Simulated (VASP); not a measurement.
Set up this calculation in VASP 6.6.1, as the native input.

```yaml
Task: single point
Functional: PBE
Dispersion: D3(BJ)
Potentials_or_basis: VASP PAW PBE potentials, release 64 (Rb_sv, As, F)
Cutoff: 520 eV
k_mesh: 1 × 1 × 1
Occupations: fermi-dirac, width 0.05 eV
Spin: no spin polarisation
Dipole_correction: no
Further_INCAR_settings: LREAL = Auto; ALGO = Fast; EDIFF = 1e-06; NBANDS = 86
```

The structure of Rb6As2F11 (a cell with a defect) lies in POSCAR:

```
Rb6As2F11
1.0
   -3.2022850000      5.0842190000      6.7691670000
    5.6342910000     -1.9246210000      6.7691670000
    5.5298650000      7.0088400000      0.0000000000
Rb As F
6 2 11
Direct
    0.2325716585      0.2831047903      0.7244599933
    0.1955685815      0.7861770306      0.2744219193
    0.6834551749      0.2677549223      0.2684168793
    0.7474918616      0.7847202998      0.2639918793
    0.8390476391      0.1569390163      0.6956281179
    0.2432612806      0.7537447025      0.7559994604
   -0.0084367321     -0.0525752063      0.0010139834
    0.5208999945      0.5317701494      0.4997811831
   -0.0100165477      0.7165879767      0.0441708743
    0.5613718602      0.7176481433      0.5462763038
    0.7847734593      0.0304671752      0.0556265562
    0.7557385285      0.4720491742      0.4389849915
    0.1441765764      0.0795289401      0.5795449431
    0.5207086677      0.4458208920      0.7136472439
    0.5136101542      0.2320798251      0.5492576804
    0.9659742614      0.1264792118      1.1159050362
    0.2540584904      0.5866948844      0.5530981291
    0.2346723650      0.8976235290      0.9697552515
    0.5192616545      0.6653597325      0.2609455122
```

The input as run:

INCAR

```
SYSTEM = Rb6As2F11
ALGO = Fast ; EDIFF = 1E-6
ENCUT = 520 ; GGA = PE
ISIF = 2 ; ISMEAR = -1
IVDW = 12 ; LASPH = .TRUE.
LCHARG = .FALSE. ; LREAL = Auto
LWAVE = .FALSE. ; NBANDS = 86
NELM = 100 ; PREC = Accurate
SIGMA = 0.05
```

KPOINTS

```
k-points
0
G
  1 1 1
  0 0 0
```

Potentials or basis: VASP PAW PBE potentials, release 64 (Rb_sv, As, F).

The run is started by

```sh
$ cat potpaw_PBE.64/Rb_sv/POTCAR potpaw_PBE.64/As/POTCAR potpaw_PBE.64/F/POTCAR > POTCAR
$ mpirun -np 1 vasp_gam > vasp.out
```

Results of the run:

```json
{
 "Pressure": "0.0 GPa",
 "Largest force": "2.776 eV/Å",
 "Band gap on the k mesh": "none (metal or under the smearing width)",
 "Dispersion energy per atom": "-0.076 eV"
}
```

Caveat: an odd number of electrons without spin polarisation forces a metal; a magnetic or distorted state may lie lower.

Wall time 5.8 min on 1 thread of Intel(R) Xeon(R) Platinum 8559C (Emerald Rapids), with other jobs on the host, peak memory 0.64 GiB.
